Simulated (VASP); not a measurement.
# EuAl2Ge2: magnetic orders

Is EuAl2Ge2 a ferromagnet or an antiferromagnet at this level? The start is a cell from a database of measured crystal structures.

Calculated with VASP 6.6.1; PBE, DFT+U (Eu f 6 eV), spin-polarised, from parallel moments; plane waves and PAW (Eu, Al, Ge_d), in the first sound run; inputs show where later runs differ.

This is a report of a sequence of runs, with most program output left out.

### Step 1. The starting structure

The structure is trigonal, space group P-3m1 (No. 164). The conventional cell has a = 4.214 Å, b = 4.214 Å, c = 7.320 Å, α = 90.00°, β = 90.00°, γ = 120.00°. Eu has 6 Ge at 3.13 Å nearest. Nearest to Al lie 4 Ge at 2.53 to 2.71 Å. Ge has 4 Al at 2.53 to 2.71 Å and 3 Eu at 3.13 Å nearest. Farther neighbours are not listed.

### Step 2. Magnetic order, 5 atoms, start order ferro

Each run starts from other signs of the moments at the same geometry and cutoff; gentle mixing helps it keep them. Any wave vector in a name is a fraction of the reciprocal vectors of the first cell as typed.

INCAR reads:

```
SYSTEM = EuAl2Ge2
PREC = Accurate
ENCUT = 420
EDIFF = 1E-06
NELM = 150
ISMEAR = -1
SIGMA = 0.05
LREAL = .FALSE.
ALGO = Normal
GGA = PE
NBANDS = 33
ISPIN = 2
MAGMOM = 7 0 0 0 0
LDAU = .TRUE.
LDAUTYPE = 2
LDAUL = 3 -1 -1
LDAUU = 6 0 0
LDAUJ = 0 0 0
LDAUPRINT = 1
LASPH = .TRUE.
LMAXMIX = 6
AMIX = 0.2
BMIX = 1E-04
AMIX_MAG = 0.8
BMIX_MAG = 1E-04
LORBIT = 11
LWAVE = .FALSE.
LCHARG = .TRUE.
KPAR = 4
```

POSCAR reads:

```
EuAl2Ge2
1.0
    4.2140000000      0.0000000000      0.0000000000
   -2.1070000000      3.6494310515      0.0000000000
    0.0000000000      0.0000000000      7.3200000000
Eu Al Ge
1 2 2
Direct
    0.0000000000      0.0000000000      0.0000000000
    0.3333333333      0.6666666667      0.6383000000
    0.6666666667      0.3333333333      0.3617000000
    0.3333333333      0.6666666667      0.2684000000
    0.6666666667      0.3333333333      0.7316000000
```

KPOINTS reads:

```
Automatic mesh
0
Gamma
10 10 6
0 0 0
```

PAW data sets: Eu, Al and Ge_d (PBE family, release 64).

Command:

```sh
$ mpirun -np 4 vasp_std
```

It took 2.6 min on 4 MPI ranks of AMD EPYC 7R43, shared host; peak memory 1.8 GiB; 10 min of CPU time.

The cell holds one magnetic atom, so no antiferromagnetic order fits into it.

Numbers from this step:

```
electronic cycles                                 : 22
electrons                                         : 51
free energy (TOTEN)                               : -29.28 eV
energy at zero smearing                           : -29.28 eV
Fermi energy                                      : 4.958 eV
moment of the cell, from the last line of the log : 7.016 μB
metallic                                          : yes
```

Spin moment in the PAW sphere by atom:

```
atom  spin moment in the PAW sphere (μB)
 Eu1                                6.72
 Al2                               -0.01
 Al3                               -0.01
 Ge4                               -0.03
 Ge5                               -0.03
```

Force by atom:

```
atom  x (eV/Å)  y (eV/Å)  z (eV/Å)   size
 Eu1     0.000     0.000     0.000  0.000
 Al2     0.000     0.000    -0.421  0.421
 Al3     0.000     0.000     0.421  0.421
 Ge4     0.000     0.000     0.016  0.016
 Ge5     0.000     0.000    -0.016  0.016
```

Spin density in the ac plane at fractional y = 0.333, with atoms of Al and Ge within 0.2 Å of it.

Values in units of 1e-2 e/Å³, 24 rows by 14 columns, each cell a mean:
```
 1.7  2.8  3.4  2.9  1.9  1.1  0.7  0.4  0.3  0.2  0.3  0.4  0.6  1.0
 1.3  1.8  2.2  2.0  1.4  0.9  0.5  0.2  0.1  0.0  0.0  0.2  0.4  0.8
 0.8  1.0  1.2  1.1  0.8  0.5  0.2 -0.1 -0.4 -0.5 -0.5 -0.2  0.1  0.4
 0.5  0.6  0.7  0.7  0.5  0.3  0.0 -0.5 -0.8 -1.0 -0.9 -0.6 -0.1  0.2
 0.2  0.4  0.4  0.4  0.3  0.0 -0.3 -0.7 -0.6 -0.4 -0.5 -0.7 -0.4 -0.1
 0.0  0.2  0.3  0.2  0.1 -0.1 -0.4 -0.5  0.0  0.7  0.3 -0.4 -0.4 -0.2
-0.1  0.1  0.1  0.1  0.0 -0.2 -0.4 -0.3  0.2  0.7  0.3 -0.2 -0.4 -0.3
-0.1  0.0  0.1  0.0 -0.1 -0.2 -0.3 -0.3 -0.1  0.0  0.0 -0.2 -0.3 -0.3
-0.1  0.0  0.0  0.0 -0.1 -0.2 -0.2 -0.2 -0.2 -0.1 -0.2 -0.2 -0.3 -0.2
-0.1  0.0  0.0  0.0 -0.1 -0.1 -0.2 -0.2 -0.2 -0.2 -0.2 -0.2 -0.2 -0.2
-0.1  0.0  0.0  0.0  0.0 -0.1 -0.1 -0.1 -0.1 -0.1 -0.1 -0.1 -0.1 -0.1
 0.0  0.0  0.0  0.0  0.0 -0.1 -0.1 -0.1 -0.1 -0.1 -0.1 -0.1 -0.1 -0.1
-0.1  0.0  0.0  0.0  0.0 -0.1 -0.1 -0.1  0.0  0.0  0.0  0.0 -0.1 -0.1
-0.1 -0.1  0.0 -0.1 -0.1 -0.1 -0.1 -0.1  0.0  0.0  0.0  0.0 -0.1 -0.1
-0.1 -0.1  0.0 -0.1 -0.1 -0.2 -0.2 -0.1 -0.1  0.0  0.0 -0.1 -0.2 -0.2
-0.1 -0.1  0.0  0.0 -0.1 -0.2 -0.2 -0.2 -0.1  0.0 -0.1 -0.2 -0.2 -0.2
-0.1  0.0  0.0  0.0 -0.1 -0.2 -0.2 -0.2 -0.1  0.0 -0.1 -0.2 -0.2 -0.2
 0.0  0.1  0.1  0.1  0.0 -0.1 -0.1 -0.1 -0.1  0.0  0.0 -0.1 -0.1 -0.1
 0.1  0.2  0.3  0.2  0.2  0.1  0.0  0.0  0.1  0.1  0.1  0.0  0.0  0.1
 0.3  0.4  0.5  0.5  0.4  0.3  0.2  0.2  0.2  0.2  0.2  0.2  0.2  0.2
 0.7  0.9  1.0  0.9  0.7  0.5  0.4  0.3  0.3  0.3  0.3  0.3  0.4  0.5
 1.1  1.5  1.8  1.6  1.2  0.8  0.6  0.4  0.4  0.4  0.4  0.4  0.5  0.7
 1.6  2.5  3.1  2.7  1.8  1.1  0.7  0.5  0.5  0.4  0.4  0.5  0.7  1.0
 1.9  3.2  4.0  3.4  2.2  1.2  0.8  0.5  0.4  0.4  0.4  0.5  0.7  1.1
```
Columns run along a (4.2 Å), rows up along c (7.3 Å). Atoms in or near the plane, at fractional coordinates: Al at (0.67, 0.36), Ge at (0.67, 0.73).

Valence density in the ac plane at fractional y = 0.333, with atoms of Al and Ge within 0.2 Å of it. It is the smooth field of the valence electrons, not physical close to the nuclei.

Ten steps, logarithmic in the rise over the least value, from '0' (0 e/Å³) to '9' (16 e/Å³), each cell a mean:
```
11111000000000
11111001111100
00000111222111
10000112344321
10001124787521
11111226899732
11111236899742
11111125788532
11111123455321
10001112222211
00000111122111
00000011111111
00000111111111
10001111100111
11111111000111
11111111000111
11111111101111
11111111111111
11111111111111
11111110000001
11111000000000
11111000000000
11111000000000
11211000000000
```
Columns run along a (4.2 Å), rows up along c (7.3 Å). Atoms in or near the plane, at fractional coordinates: Al at (0.67, 0.36), Ge at (0.67, 0.73).

The largest moment at the end is 6.72 μB, and the moments of the cell sum to 7.02 μB.

### Step 3. Magnetic order, 10 atoms, start order antiferro q=(0,1/2,0)

This step: PBE, DFT+U (Eu f 6 eV), spin-polarised, from moments of both signs; plane waves and PAW (Eu, Al, Ge_d) (VASP 6.6.1).

System of this step: EuAl2Ge2. It takes space group P-3m1 (No. 164, trigonal). Conventional cell: a = 4.214 Å, b = 4.214 Å, c = 7.320 Å, α = 90.00°, β = 90.00°, γ = 120.00°. Eu has 6 Ge at 3.13 Å nearest. Nearest to Al lie 4 Ge at 2.53 to 2.71 Å. Nearest to Ge lie 4 Al at 2.53 to 2.71 Å and 3 Eu at 3.13 Å. Farther neighbours are not listed.

Changes to INCAR since step 2:

```diff
@@ -10,5 +10,5 @@
 GGA = PE
-NBANDS = 33
+NBANDS = 63
 ISPIN = 2
-MAGMOM = 7 0 0 0 0
+MAGMOM = 7 -7 0 0 0 0 0 0 0 0
 LDAU = .TRUE.
```

POSCAR reads:

```
EuAl2Ge2
1.0
    4.2140000000      0.0000000000      0.0000000000
   -4.2140000000      7.2988621030      0.0000000000
    0.0000000000      0.0000000000      7.3200000000
Eu Al Ge
2 4 4
Direct
    0.0000000000      0.0000000000      0.0000000000
    0.0000000000      0.5000000000      0.0000000000
    0.3333333333      0.3333333334      0.6383000000
    0.3333333333      0.8333333333      0.6383000000
    0.6666666667      0.1666666666      0.3617000000
    0.6666666667      0.6666666666      0.3617000000
    0.3333333333      0.3333333334      0.2684000000
    0.3333333333      0.8333333333      0.2684000000
    0.6666666667      0.1666666666      0.7316000000
    0.6666666667      0.6666666666      0.7316000000
```

KPOINTS reads:

```
Automatic mesh
0
Gamma
10 5 6
0 0 0
```

Command:

```sh
$ mpirun -np 4 vasp_std
```

The job ended after 18 min (4 MPI ranks; peak memory 5.3 GiB).

The magnetic state follows from one typed start and may not be the lowest.

Numbers from this step:

| Item | Value |
| --- | --- |
| electrons | 102 |
| free energy (TOTEN) | -58.5638 eV |
| energy at zero smearing | -58.5579 eV |
| Fermi energy | 4.968 eV |

Spin moment in the PAW sphere by atom:

```
atom  spin moment in the PAW sphere (μB)
 Eu1                                6.73
 Eu2                               -6.73
 Al3                                0.00
 Al4                                0.00
 Al5                                0.00
 Al6                                0.00
 Ge7                                0.00
 Ge8                                0.00
 Ge9                                0.00
Ge10                                0.00
```

Force by atom:

```
atom  x (eV/Å)  y (eV/Å)  z (eV/Å)   size
 Eu1     0.000     0.000     0.000  0.000
 Eu2     0.000     0.000     0.000  0.000
 Al3     0.000    -0.002    -0.424  0.424
 Al4     0.000    -0.002    -0.424  0.424
 Al5     0.000     0.002     0.424  0.424
 Al6     0.000     0.002     0.424  0.424
 Ge7     0.000     0.001     0.024  0.024
 Ge8     0.000     0.001     0.024  0.024
 Ge9     0.000    -0.001    -0.024  0.024
Ge10     0.000    -0.001    -0.024  0.024
```

Spin density in the bc plane at fractional x = 0.333, with atoms of Al and Ge within 0.2 Å of it.

Ten even steps from '0' (-3.79 × 1e-2 e/Å³) to '9' (3.74 × 1e-2 e/Å³), each cell a mean:
```
799865554443200134455556
677765554443322334445556
666655554444433344445555
555555555444444444445555
555555555544444444444555
455555555555554455544444
444444455555555555555444
554444455554455555555555
554444555544445555544555
555445555544445555444555
555555555544445544444555
555555555444445544455555
555554444555544555555545
455544444555544455555444
555554444555444445555444
555555555554444444454445
555555555544444444444555
666665554444333344445556
788765554443211234445556
799865554443200134455566
```
Columns run along b (8.4 Å), rows up along c (7.3 Å). Atoms in or near the plane, at fractional coordinates: Al at (0.33, 0.64), Al at (0.83, 0.64), Ge at (0.33, 0.27), Ge at (0.83, 0.27).

Valence density in the bc plane at fractional x = 0.333, with atoms of Al and Ge within 0.2 Å of it. It is the smooth field of the valence electrons, not physical close to the nuclei.

Ten steps, logarithmic in the rise over the least value, from '_' (0 e/Å³) to '@' (16 e/Å³), each cell a mean:
```
........________________........________________
__......__________________......________________
........________________........________________
..............______..................______....
................................................
................__......................__......
..............______..................______....
..............______..................______....
________................________................
__________..............__________..............
__________......::......__________......::......
..______....::::::::......______....::::::::....
..........::--++**==::............::--++++==::..
..........::**%%@@##==::..........::++%%@@##==::
..........--**@@@@%%==::..........--**@@@@%%++::
..____....::++%%%%##--::..____....::++%%%%##--::
..______....::==++--::....______....::==++--::..
__________....::::......__________....::::......
........______......____........______......____
........________________........________________
```
Columns run along b (8.4 Å), rows up along c (7.3 Å). Atoms in or near the plane, at fractional coordinates: Al at (0.33, 0.64), Al at (0.83, 0.64), Ge at (0.33, 0.27), Ge at (0.83, 0.27).

The largest moment at the end is 6.73 μB, and the moments of the cell sum to 0.00 μB.

### Step 4. Spin-orbit coupling

This step: PBE, DFT+U (Eu f 6 eV), spin-orbit coupling, spin-polarised from a ferromagnetic start; plane waves and PAW (Eu, Al, Ge_d) (VASP 6.6.1).

System of this step: EuAl2Ge2. The structure is trigonal, space group P-3m1 (No. 164). Conventional cell: a = 4.214 Å, b = 4.214 Å, c = 7.320 Å, α = 90.00°, β = 90.00°, γ = 120.00°. Nearest to Eu lie 6 Ge at 3.13 Å. Nearest to Al lie 4 Ge at 2.53 to 2.71 Å. Nearest to Ge lie 4 Al at 2.53 to 2.71 Å and 3 Eu at 3.13 Å. Farther neighbours are not listed.

SAXIS turns the moments; symmetry is off, so that every direction uses the same k-points.

INCAR reads:

```
SYSTEM = EuAl2Ge2
PREC = Accurate
ENCUT = 420
EDIFF = 1E-07
NELM = 150
ISMEAR = -1
SIGMA = 0.05
LREAL = .FALSE.
ALGO = Normal
GGA = PE
LNONCOLLINEAR = .TRUE.
MAGMOM = 0 0 6.725 0 0 -0.006 0 0 -0.006 0 0 -0.026 0 0 -0.026
NBANDS = 62
GGA_COMPAT = .FALSE.
LASPH = .TRUE.
LSORBIT = .TRUE.
LORBMOM = .TRUE.
ISYM = -1
LDAU = .TRUE.
LDAUTYPE = 2
LDAUL = 3 -1 -1
LDAUU = 6 0 0
LDAUJ = 0 0 0
LDAUPRINT = 1
LMAXMIX = 6
AMIX = 0.2
BMIX = 1E-04
AMIX_MAG = 0.8
BMIX_MAG = 1E-04
LORBIT = 11
LWAVE = .FALSE.
LCHARG = .FALSE.
KPAR = 4
SAXIS = 0 0 1
ISIF = 0
```

POSCAR reads:

```
EuAl2Ge2
1.0
    4.2140000000      0.0000000000      0.0000000000
   -2.1070000000      3.6494310515      0.0000000000
    0.0000000000      0.0000000000      7.3200000000
Eu Al Ge
1 2 2
Direct
    0.0000000000      0.0000000000      0.0000000000
    0.3333333333      0.6666666667      0.6383000000
    0.6666666667      0.3333333333      0.3617000000
    0.3333333333      0.6666666667      0.2684000000
    0.6666666667      0.3333333333      0.7316000000
```

KPOINTS reads:

```
Automatic mesh
0
Gamma
8 8 4
0 0 0
```

Command:

```sh
$ mpirun -np 4 vasp_ncl
```

It took 38 min on 4 MPI ranks; peak memory 6.9 GiB; 2.5 h of CPU time.

The k-mesh is coarse for a metal. DFT+U on an f shell has many metastable occupations, and no search among them was made.

Numbers from this step:

```
electronic cycles                                 : 36
electrons                                         : 51
free energy (TOTEN)                               : -29.85 eV
energy at zero smearing                           : -29.85 eV
Fermi energy                                      : 4.945 eV
moment of the cell, from the last line of the log : 0.0067, 5.00e-4, 6.994 μB
```

Orbital moment by atom:

```
atom  x (μB)  y (μB)   z (μB)    size
 Eu1  0.0000  0.0000  -0.0300  0.0300
 Al2  0.0000  0.0000   0.0000  0.0000
 Al3  0.0000  0.0000   0.0000  0.0000
 Ge4  0.0000  0.0000   0.0000  0.0000
 Ge5  0.0000  0.0000   0.0000  0.0000
```

On-site spin-orbit energy by atom:

```
atom  on-site spin-orbit energy (eV)
 Eu1                           -1.11
 Al2                            0.00
 Al3                            0.00
 Ge4                           -0.02
 Ge5                           -0.02
```

Force by atom:

```
atom  x (eV/Å)  y (eV/Å)  z (eV/Å)   size
 Eu1     0.000     0.000     0.000  0.000
 Al2     0.000     0.000    -0.403  0.403
 Al3     0.000     0.000     0.403  0.403
 Ge4     0.000     0.000     0.023  0.023
 Ge5     0.000     0.000    -0.023  0.023
```

Spin moments are printed in the frame of SAXIS, so no table in Cartesian axes is made from them.

Energy at zero smearing: -29.85087 eV.

### Step 5. Spin-orbit coupling

Changes to INCAR since step 4:

```diff
@@ -33,3 +33,3 @@
 KPAR = 4
-SAXIS = 0 0 1
+SAXIS = -1 0 0
 ISIF = 0
```

POSCAR is that of step 4.

KPOINTS is that of step 4.

Command:

```sh
$ mpirun -np 4 vasp_ncl
```

Run time: 20 min. Hardware: 4 MPI ranks.

The run was stopped at its time limit, and its numbers are not used.

### Step 6. Summary

This step: collinear magnetic orders, PBE, DFT+U (Eu f 6 eV); plane waves and PAW (VASP 6.6.1).

Derived from the runs above.

This step gave:

| Quantity | Value |
| --- | --- |
| mean moment in the lowest run | 6.725 μB |

Orders, by row:

```
                order  signs  energy above the lowest (meV/magnetic atom)  total moment (μB)  mean moment on carriers (μB)  gap on the mesh (eV)  signs at the end, of the atoms given a moment
                ferro      +                                            0              7.016                         6.725                     0                                              +
antiferro q=(0,1/2,0)     +-                                         3.11                  0                         6.727                     0                                             +-
```

### Step 7. Summary of results

| Item | Value |
| --- | --- |
| lowest order | fm |
| mean moment in the lowest run | 6.72 μB |

The lowest run started as ferro and holds 6.72 μB on average over the atoms that were given a moment; the next state, from antiferro q=(0,1/2,0), lies 3.1 meV a magnetic atom higher. It ends with the signs + and a net moment of 7.02 μB a cell: all moments parallel. Only these collinear orders were tried, and their comparison leaves spin-orbit coupling out.

[Lines on the potential files, build, host, timing and source positions are cut from VASP's logs without a mark.]

[Logs are printed without paths, hosts, clocks, repeated set-up lines and the standing remarks that a program may print on its own settings, such as how far it seeks lower states.]

[Hosts, paths, dates, database ids (printed as entryN), source tags and the programs' standing remarks are cut or masked in the printed files.]

[Runs that stopped without an error message from VASP are left out.]

[In band tables of VASP the shares of atoms and orbitals are scaled to a sum of 1 inside the atoms' spheres.]
